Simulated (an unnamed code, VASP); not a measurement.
# HgSe in two plane-wave programs

Aim: how closely do two programs agree when they are given the same cell, functional and k mesh? The cell is taken from a series of runs on this material, whose earlier steps may have relaxed, scaled, displaced or heated it; both programs get it as it stands.

Calculated with the unnamed code; plane waves, with VASP 6.6.1 beside it; PBE.

### Step 1. Set-up

Symmetry: F-43m, No. 216, cubic system. Conventional cell: a = 6.260 Å, b = 6.260 Å, c = 6.260 Å, α = 90.00°, β = 90.00°, γ = 90.00°. Hg has 4 Se at 2.71 Å nearest. Nearest to Se lie 4 Hg at 2.71 Å. Farther neighbours and most contacts between anions are not listed.

### Step 2. VASP: relaxation of cell and atoms, PBE

The relaxed volume is the usual yardstick between codes: in a stiff, nearly cubic crystal its relative difference is about their pressure difference at one cell divided by the bulk modulus.

Lines of VASP's logs that name or quote its potential files are left out.

Contents of INCAR:

```
PREC = Accurate ; ENCUT = 600
EDIFF = 1E-6 ; ISMEAR = 0
SIGMA = 0.1 ; LREAL = F
LASPH = T ; NELM = 60
ALGO = Normal ; ISIF = 3
LWAVE = F ; LCHARG = F
GGA = PE ; IBRION = 2
NSW = 100 ; EDIFFG = -0.005
```

Contents of POSCAR:

```
HgSe
1.0
    0.0000000000      3.1300711399      3.1300711399
    3.1300711399      0.0000000000      3.1300711399
    3.1300711399      3.1300711399      0.0000000000
Hg Se
1 1
Direct
    0.0000000000      0.0000000000      0.0000000000
    0.2500000000      0.2500000000      0.2500000000
```

Contents of KPOINTS:

```
regular mesh
0
Gamma
  8 8 8
```

PAW data sets: Hg and Se (PBE family, release 64).

On the command line:

```console
$ mpirun -np 1 vasp_std > vasp.out
```

Numbers of over 12 decimals in the logs are rounded to 6 here.

What it wrote:

```text
[banner, memory and clock lines left out]
POSCAR found type information on POSCAR HgSe
 POSCAR found :  2 types and       2 ions
 LDA part: xc-table for (Slater+PW92), standard interpolation
 POSCAR, INCAR and KPOINTS ok, starting setup
 FFT: planning ... GRIDC
 FFT: planning ... GRID_SOFT
 FFT: planning ... GRID
 WAVECAR not read
 entering main loop
N       E                     dE             d eps       ncg     rms          rms(c)
DAV:   1     0.120611296598E+03    0.12061E+03   -0.91916E+03   754   0.136E+03
DAV:   2     0.115021877460E+01   -0.11946E+03   -0.11248E+03   814   0.290E+02
DAV:   3    -0.435900501015E+01   -0.55092E+01   -0.54792E+01   924   0.639E+01
DAV:   4    -0.439338866034E+01   -0.34384E-01   -0.34376E-01   794   0.517E+00
DAV:   5    -0.439358092845E+01   -0.19227E-03   -0.19226E-03   939   0.374E-01    0.649E+00
DAV:   6    -0.409719648972E+01    0.29638E+00   -0.62807E-01  1079   0.119E+01    0.524E+00
DAV:   7    -0.408908833459E+01    0.81082E-02   -0.12064E-01   799   0.284E+00    0.249E+00
DAV:   8    -0.408839233835E+01    0.69600E-03   -0.13907E-02   789   0.169E+00    0.189E-01
DAV:   9    -0.408822944298E+01    0.16290E-03   -0.22156E-03   869   0.728E-01    0.713E-02
DAV:  10    -0.408822589015E+01    0.35528E-05   -0.21543E-04   799   0.214E-01    0.331E-02
DAV:  11    -0.408824397200E+01   -0.18082E-04   -0.63416E-05   789   0.937E-02    0.124E-02
DAV:  12    -0.408824078004E+01    0.31920E-05   -0.14901E-05   820   0.567E-02    0.541E-03
DAV:  13    -0.408824111391E+01   -0.33387E-06   -0.21645E-06   760   0.107E-02
   1 F= -.40882411E+01 E0= -.40880504E+01  d E =-.408824E+01
[...]
2 F= -.40884447E+01 E0= -.40882521E+01  d E =-.203607E-03
[...]
3 F= -.40884560E+01 E0= -.40882638E+01  d E =-.214922E-03
       N       E                     dE             d eps       ncg     rms          rms(c)
DAV:   1    -0.408850732793E+01   -0.50459E-04   -0.11567E-03   799   0.421E-01    0.549E-02
DAV:   2    -0.408845720121E+01    0.50127E-04   -0.11789E-04   784   0.163E-01    0.193E-02
DAV:   3    -0.408845199846E+01    0.52028E-05   -0.16252E-05   779   0.416E-02    0.192E-02
DAV:   4    -0.408845223458E+01   -0.23613E-06   -0.12630E-06   447   0.111E-02
   4 F= -.40884522E+01 E0= -.40882602E+01  d E =-.211121E-03
[... lines that VASP prints between these steps are left out, but for these:]
 ZBRENT: interpolating
 reached required accuracy - stopping structural energy minimisation
```

OUTCAR, selected parts (step 2):

```text
 ion  position               nearest neighbor table
   1  0.000  0.000  0.000-   2 2.71   2 2.71   2 2.71   2 2.71
   2  0.250  0.250  0.250-   1 2.71   1 2.71   1 2.71   1 2.71

----------------------------------------------------------------------------------------

  volume of cell :      61.3328

  direct lattice vectors                    reciprocal lattice vectors
     0.000000000  3.130071140  3.130071140    -0.159740778  0.159740778  0.159740778
     3.130071140  0.000000000  3.130071140     0.159740778 -0.159740778  0.159740778
     3.130071140  3.130071140  0.000000000     0.159740778  0.159740778 -0.159740778

 Following reciprocal coordinates:
            Coordinates               Weight
  0.000000  0.000000  0.000000      1.000000
  0.125000  0.000000  0.000000      8.000000
  0.250000  0.000000  0.000000      8.000000
  0.375000  0.000000  0.000000      8.000000
  0.500000  0.000000  0.000000      4.000000
  0.125000  0.125000  0.000000      6.000000
  0.250000  0.125000  0.000000     24.000000
  0.375000  0.125000  0.000000     24.000000
  0.500000  0.125000  0.000000     24.000000
 -0.375000  0.125000  0.000000     24.000000
 -0.250000  0.125000  0.000000     24.000000
 -0.125000  0.125000  0.000000     12.000000
  0.250000  0.250000  0.000000      6.000000
  0.375000  0.250000  0.000000     24.000000
  0.500000  0.250000  0.000000     24.000000
 -0.375000  0.250000  0.000000     24.000000
 -0.250000  0.250000  0.000000     12.000000
  0.375000  0.375000  0.000000      6.000000
  0.500000  0.375000  0.000000     24.000000
 -0.375000  0.375000  0.000000     12.000000
  0.500000  0.500000  0.000000      3.000000
  0.375000  0.250000  0.125000     24.000000
  0.500000  0.250000  0.125000     48.000000
 -0.375000  0.250000  0.125000     24.000000
 [... further k-points ...]
   k-points           NKPTS =     29   k-points in BZ     NKDIM =     29   number of bands    NBANDS=     13
   number of dos      NEDOS =    301   number of ions     NIONS =      2
   total plane-waves  NPLWV =  46656
[...]
2      -5.5945      2.00000
      3      -5.5877      2.00000
      4      -5.1696      2.00000
      5      -5.1399      2.00000
      6      -5.0276      2.00000
      7      -3.6054      2.00000
      8      -0.5399      2.00000
      9       0.1013      2.00000
     10       2.6655      0.00000
     11       6.7837      0.00000
     12       7.3486      0.00000
     13       7.4070      0.00000

 k-point    11 :      -0.2500    0.1250    0.0000
  band No.  band energies     occupation
      1     -11.6775      2.00000
      2      -5.6365      2.00000
      3      -5.6197      2.00000
      4      -5.4699      2.00000
      5      -5.1680      2.00000
      6      -5.1150      2.00000
      7      -2.6181      2.00000
      8      -0.3187      2.00000
      9       0.4242      2.00000
     10       2.5465      0.00000
     11       6.2992      0.00000
     12       7.0566      0.00000
     13       7.1889      0.00000

 k-point    12 :      -0.1250    0.1250    0.0000
  band No.  band energies     occupation
      1     -11.8124      2.00000
      2      -5.6961      2.00000
      3      -5.6794      2.00000
      4      -5.6534      2.00000
      5      -5.1691      2.00000
      6      -5.1383      2.00000
      7      -1.5979      2.00000
      8       0.2065      2.00000
      9       0.7160      1.99925
     10       2.0711      0.00000
     11       5.9055      0.00000
     12       6.8465      0.00000
     13       7.0799      0.00000

 k-point    13 :       0.2500    0.2500    0.0000
  band No.  band energies     occupation
      1     -11.6976      2.00000
      2      -5.6795      2.00000
      3      -5.5686      2.00000
      4      -5.5686      2.00000
      5      -5.1917      2.00000
      6      -5.1087      2.00000
      7      -2.1482      2.00000
      8      -0.1383      2.00000
      9      -0.1383      2.00000
     10       2.9992      0.00000
     11       4.7306      0.00000
     12       8.0638      0.00000
     13       8.0638      0.00000

 [... further k-points ...]

------------------------ aborting loop because EDIFF is reached ----------------------------------------

  FORCE on cell =-STRESS in cart. coord.  units (eV):
  Direction    XX          YY          ZZ          XY          YZ          ZX
  --------------------------------------------------------------------------------------
  augment    31.87140    31.87140    31.87140    -0.00001    -0.00001    -0.00001
  -------------------------------------------------------------------------------------
  Total        0.0046122      0.0046122      0.0046122     -0.0000000      0.0000000     -0.0000000
  in kB        0.1199499      0.1199499      0.1199499     -0.0000000      0.0000000     -0.0000000
  external PRESSURE =       0.1199499 kB  Pullay stress =       0.0000000 kB

 VOLUME and BASIS-vectors are now :
 -----------------------------------------------------------------------------
  energy-cutoff  :      600.00
  volume of cell :       61.61
      direct lattice vectors                 reciprocal lattice vectors
     0.000000000  3.134697932  3.134697932    -0.159505002  0.159505002  0.159505002
     3.134697932  0.000000000  3.134697932     0.159505002 -0.159505002  0.159505002
     3.134697932  3.134697932  0.000000000     0.159505002  0.159505002 -0.159505002

 POSITION                                       TOTAL-FORCE (eV/Angst)
 -----------------------------------------------------------------------------------
      0.00000      0.00000      0.00000        -0.000000     -0.000000     -0.000000
      1.56735      1.56735      1.56735         0.000000      0.000000      0.000000
 -----------------------------------------------------------------------------------
    total drift:                               -0.000000     -0.000000     -0.000000

  FREE ENERGIE OF THE ION-ELECTRON SYSTEM (eV)
  ---------------------------------------------------
  free  energy   TOTEN  =        -4.0884522346 eV

  energy  without entropy=       -4.0880681356  energy(sigma->0) =       -4.08826019

 reached required accuracy - stopping structural energy minimisation

[... 11 further parts left out ...]
```

### Step 3. The unnamed code: relaxation of cell and atoms, PBE

The unnamed code runs on its PAW soft_1 files.

The same cell, functional, mesh and smearing now go to the unnamed code, which takes its cutoff from its data sets.

Contents of input.yaml:

```yaml
crystal:
  lattice:
    - [0.0, 3.1300711399, 3.1300711399]
    - [3.1300711399, 0.0, 3.1300711399]
    - [3.1300711399, 3.1300711399, 0.0]
  atoms:
    - { symbol: Hg, position: [0.0, 0.0, 0.0] }
    - { symbol: Se, position: [0.25, 0.25, 0.25] }
kpoints:
  mp_grid: { grid: [8, 8, 8] }
hamiltonian:
  xc: pbe
  pseudopotentials: { kind: paw, paw: { folder: soft_1 } }
scf:
  occupations: { method: gaussian, width: 0.1 }
output:
  forces: true
  stress: true
  eigenvalues: true
  write_density: true
  write_potential: true
  elf: true
  volumetric_format: npy
relax:
  adjacent_minimum: "off"
  f_tol: 0.005
  max_steps: 80
  cell: { stress_tol: 0.05 }
```

On the command line:

```console
$ dft run input.yaml --threads 4 --pin off --max-ram 12288MiB --backend cpu --events-out ev --progress --plain --runs-dir out
```

What it wrote:

```text
Engine: dft, aarch64-unknown-linux-gnu
Pseudopotentials: kind: paw
Pseudopotential: Hg, paw, valence charge 20, recommended cutoff 420 eV (normal), soft_1/Hg.paw
Pseudopotential: Se, paw, valence charge 16, recommended cutoff 420 eV (normal), soft_1/Se.paw
Functional definition: PBE
  parameter kappa = 0.804
  parameter beta = 0.066725
  exchange = pbe_x(kappa = kappa, mu = beta*pi^2/3)
  correlation = pbe_c(beta = beta)
Crystal: 2 atoms, lattice volume = 61.333 Å³
Basis set: ecut = 420 eV, 1243 PW (Γ), exchange–correlation on 60×60×60 points (8 copies of the dense FFT grid, shifted against one another)
Bands: 22, of which v1, the nominal top of the filled ones, is band 18 counted from 1 (17 counted from 0)
Symmetry: 24 space group operations
Space group: F-43m (ITA 216), of the structure as read, at distance tolerance 3.9e-5 Å
k-points: 29 of 512 (time reversal used)
Non-local potential: Hg, projectors of the file, l = 0: 3, l = 1: 2, l = 2: 2, l = 3: 1
Non-local potential: Se, projectors of the file, l = 0: 2, l = 1: 2, l = 2: 3, l = 3: 1
PAW form: soft (Blöchl's): semilocal exchange-correlation on the pseudo side does not see the compensation charge
PAW one-centre angular grid: Hg, 590 points (default); XC on 64 Gauss nodes
PAW one-centre angular grid: Se, 590 points (default); XC on 64 Gauss nodes
Initial density: superposition of atomic densities (chi_scale 0.1, normalization cell, long waves kept (reshape's long-wave potential 0.00 eV rms))
Initial wavefunctions: pseudopotential atomic-orbital guess
Functional: x = pbe(κ = 0.804, μ = 0.219515), c = pbe(β = 0.066725)
SCF iter   1: F=—  HF=-19285.243786 eV  |F-HF|=—  |Δ(HF+E_count)|=         —  Δρ=2.99e-2  dr2=4.65e-1  ethr=3.10e-3  ⟨swp⟩=5.6  Hψ=2671  notcnv=0
preconditioner: auto → none  [insulator: Δε(μ)=0.503 eV  Ē_g=11.121 eV  σ=0.100 eV  W_gap=0.71  n_scr=14 (ndim 8)  ℏωp=20.1 eV  f_vac=0.206  D(μ)=0.08/eV (n_scr^D=0)  ε∞_Penn≈4.3]
SCF iter   2: F=—  HF=-19285.110416 eV  |F-HF|=—  |Δ(HF+E_count)|=   1.33e-1  Δρ=1.39e-2  dr2=1.02e-1  ethr=1.29e-3  ⟨swp⟩=3.0  Hψ=1332  notcnv=0
SCF iter   3: F=—  HF=-19285.087318 eV  |F-HF|=—  |Δ(HF+E_count)|=   2.31e-2  Δρ=6.58e-3  dr2=1.38e-2  ethr=2.85e-4  ⟨swp⟩=2.5  Hψ=1314  notcnv=0
SCF iter   4: F=—  HF=-19285.085503 eV  |F-HF|=—  |Δ(HF+E_count)|=   1.82e-3  Δρ=2.15e-3  dr2=1.43e-3  ethr=3.83e-5  ⟨swp⟩=2.0  Hψ=1014  notcnv=0
SCF iter   5: F=—  HF=-19285.085419 eV  |F-HF|=—  |Δ(HF+E_count)|=   8.43e-5  Δρ=4.07e-4  dr2=4.73e-5  ethr=3.98e-6  ⟨swp⟩=2.1  Hψ=980  notcnv=0
SCF iter   6: F=—  HF=-19285.085415 eV  |F-HF|=—  |Δ(HF+E_count)|=   4.18e-6  Δρ=3.95e-5  dr2=4.64e-7  ethr=1.32e-7  ⟨swp⟩=2.2  Hψ=1139  notcnv=0
SCF iter   7: F=-19285.085415 eV  HF=-19285.085415 eV  |F-HF|=2.63e-9  |Δ(HF+E_count)|=   1.78e-7  Δρ=5.23e-6  dr2=9.47e-9  ethr=2.78e-10  ⟨swp⟩=10.2  Hψ=5039  notcnv=0
SCF 1 converged in 7 iterations: F = -19285.085415 eV  dr2 = 9.47e-9
  Residual-converged pass: ⟨swp⟩=1.0  Hψ=754  notcnv=0  max |occ|·‖R‖ = 7.0e-9 eV (tolerance 1.0e-8 eV)  dr2=9.47e-9  dr2_onsite=7.18e-9  max |Δocc| = 5.4e-11
  greatest PAW one-centre occupation: 1.000 electrons in one spin orbital (limit 2), on the Hg atom at site 0 (counted from 0), in its partial waves of l = 0
relax step   1: F+E_penalty+E_count = -19285.08541489 eV  Δ(F+E_penalty+E_count) = +0.000e0 eV  max|allowed force component| = 6.708e-17 eV/Å  Δτ_max = 0.0000 Å  P = -0.003 GPa  Ω = 61.333 Å³  (7 SCF iters, dr2 threshold 1.00e-7 eV, accepted)
Initial density: handed on by an earlier stage of this run
Initial wavefunctions: pseudopotential atomic-orbital guess (no wavefunctions were taken with the density)
iter 1 solved again at ethr=8.91e-8 eV; its pass at ethr=3.10e-3 eV (dr2=3.21e-5 eV) is discarded
SCF iter   1: F=—  HF=-19285.085411 eV  |F-HF|=—  |Δ(HF+E_count)|=         —  Δρ=5.23e-6  dr2=9.29e-9  ethr=8.91e-8  ⟨swp⟩=3.0  Hψ=4592  notcnv=0
eigensolver tolerance schedule: the retry pair's looser diagonalisation over-reported the residual by 3449.75 of it (diagonalisation noise at 0.11 of the residual, at the tolerance the schedule requests for it); recorded, not acted on — ethr = c·dr2/N_el stays at c = 1.0e-1
preconditioner: auto → none  [insulator: Δε(μ)=0.553 eV  Ē_g=10.891 eV  σ=0.100 eV  W_gap=0.71  n_scr=14 (ndim 8)  ℏωp=20.1 eV  f_vac=0.214  D(μ)=0.08/eV (n_scr^D=0)  ε∞_Penn≈4.4]
SCF iter   2: F=—  HF=-19285.085415 eV  |F-HF|=—  |Δ(HF+E_count)|=   3.53e-6  Δρ=1.87e-6  dr2=1.42e-9  ethr=2.58e-11  ⟨swp⟩=3.0  Hψ=1213  notcnv=0
SCF iter   3: F=—  HF=-19285.085415 eV  |F-HF|=—  |Δ(HF+E_count)|=   1.91e-9  Δρ=9.73e-7  dr2=3.52e-10  ethr=3.95e-12  ⟨swp⟩=2.0  Hψ=879  notcnv=0
SCF iter   4: F=—  HF=-19285.085415 eV  |F-HF|=—  |Δ(HF+E_count)|=  9.42e-10  Δρ=2.99e-7  dr2=9.65e-11  ethr=1.00e-12  ⟨swp⟩=2.0  Hψ=900  notcnv=0
SCF iter   5: F=-19285.085415 eV  HF=-19285.085415 eV  |F-HF|=1.09e-11  |Δ(HF+E_count)|=  1.46e-11  Δρ=5.90e-8  dr2=1.97e-12  ethr=1.00e-12  ⟨swp⟩=4.8  Hψ=3088  notcnv=0
SCF 2 converged in 5 iterations: F = -19285.085415 eV  dr2 = 1.97e-12
relax step   2: F+E_penalty+E_count = -19285.08541489 eV  Δ(F+E_penalty+E_count) = -6.763e-9 eV  max|allowed force component| = 7.286e-17 eV/Å  Δτ_max = 0.0000 Å  P = -0.003 GPa  Ω = 61.333 Å³  stress off target by 2.97e-3 GPa  SCF on the basis re-selected at this cell (its energy is not comparable with the rows above)  (5 SCF iters)
basis re-selected at this cell: Δ(F+E_penalty+E_count) = -6.763e-9 eV, ΔP = -0.000 GPa vs the last step (what re-selecting the basis moved, of the pressure what is left beyond the Pulay correction that the steps carried, after the strain that the cell walked since its last selection, with what the two solves' SCF thresholds leave and, on support functions, any second-order correction that the steps lacked; it is no m [...]
SCF converged after 5 iterations
Free energy (F): -19285.085415 eV
Harris-Foulkes:  -19285.085415 eV  (|F-HF|=1.09e-11)
Internal energy: -19285.085033 eV  (E = F + TS)
E sigma→0 (E₀):  -19285.085224 eV
Entropy (-TS):   -0.000382 eV (-0.191 meV/atom)
Fermi energy:    7.353818 eV
--- Per-component energies (eV) ---
  E_band       = -914.895649
  E_kinetic    = 684.187000
  E_local      = -6188.122614  (includes V_loc(G=0)·N_el)
  E_nonlocal   = -271.037484
  E_hartree    = 2920.956668
  E_xc         = -294.349440
  E_vxc        = -338.473448  (∫ρ·V_xc dr)
  E_paw        = -12087.303687  (= ΣΔE_a)
  E_vpaw       = -643.362452  (= ΣTr[D̂ρ^β])
  E_aug_tail   = 0.000057  (compensation charges beyond the density's cutoff)
  E_ewald      = -4049.415532
  E_smearing   = -0.000382  (= −TS)
  E_closure    = -0.000000  (closes the sum)
  Σ components = -19285.085415   (vs F -19285.085415, Δ=0.00e0)
--- Forces (eV/Å), atoms counted from 1 ---
  atom   1  Hg     0.00000000     0.00000000     0.00000000
  atom   2  Se    -0.00000000    -0.00000000     0.00000000
  max |Σ_I F_I| component: 1.13e-16 eV/Å
--- Stress (GPa, compression-positive) ---
       -0.002973       0.000000       0.000000
       -0.000000      -0.002973       0.000000
        0.000000       0.000000      -0.002973
  P = ⅓ Tr σ = -0.0030 GPa (-0.030 kbar)
--- Band table (eV; the first three rows and the last of 29) ---
  k-point 0: bands = [... 14 lower, 1.2383, 6.2719, 7.3148, 7.3148, 7.3148, 12.9119, 12.9119, 12.9119]
  k-point 1: bands = [... 14 lower, 1.2367, 5.4860, 7.1826, 7.1826, 7.8682, 12.5531, 13.1027, 13.1027]
  k-point 2: bands = [... 14 lower, 1.2413, 4.2521, 6.8849, 6.8849, 8.3340, 12.6580, 13.4494, 13.4494]
  k-point 28: bands = [... 14 lower, 1.7191, 2.5044, 5.0196, 5.2247, 10.6622, 12.5045, 13.3284, 14.8586]
--- Relaxed structure (1 steps of the walk, 1 accepted, 1 SCFs on fresh bases) ---
  F+E_penalty+E_count = -19285.08541489 eV   max|allowed force component| = 7.286e-17 eV/Å   (the final SCF, on the basis selected at the relaxed cell)
  cell:  # Å, volume = 61.3328 Å³
    - [0.0, 3.1300711399, 3.1300711399]
    - [3.1300711399, 0.0, 3.1300711399]
    - [3.1300711399, 3.1300711399, 0.0]
  atoms:
    - { symbol: Hg, position: [0.0, 0.0, 0.0] }
    - { symbol: Se, position: [0.25, 0.25, 0.25] }
```

Elapsed: 2.4 s, on 4 threads of Arm Neoverse V2, shared host; peak memory 0.39 GiB.

### Step 4. Comparison

Known differences besides the potentials themselves: the data sets hold 36 valence electrons in the unnamed code (on its PAW soft_1 files) and 18 in VASP; the cutoff is 420 eV in the unnamed code and 600 eV in VASP; the unnamed code adds a Pulay correction to the stress that steers its cell, VASP none. Total energies have different zeros and are not compared.

Both answers:

| quantity | unnamed code | VASP | difference |
| --- | --- | --- | --- |
| volume (Å³) | 61.33 | 61.61 | -0.44 % |
| edge a after relaxation, in the typed setting (Å) | 4.427 | 4.433 | -0.15 % |

### Step 5. Results

- difference in volume (relaxation of cell and atoms, PBE): -0.44 %

In words: The difference in volume is -0.44 % (relaxation of cell and atoms, PBE), within the 1.2 % picked in this series as the mark of a large difference, as far as the stopping tolerances let one tell. The data sets hold unlike numbers of valence electrons (36 in the unnamed code and 18 in VASP), so part of the differences may come from the potentials. Such differences can come from data sets, numerical settings and the points named under the comparisons, not from the functional's error against experiment.

[Lines on the potential files, build, host, timing and source positions are cut from VASP's logs without a mark.]

[Logs are printed without paths, hosts, clocks, repeated set-up lines and the standing remarks that a program may print on its own settings, such as how far it seeks lower states.]

[Hosts, paths, dates, database ids (printed as entryN), source tags and the programs' standing remarks are cut or masked in the printed files.]

[VASP runs that did not converge can be left out without a line of their own.]
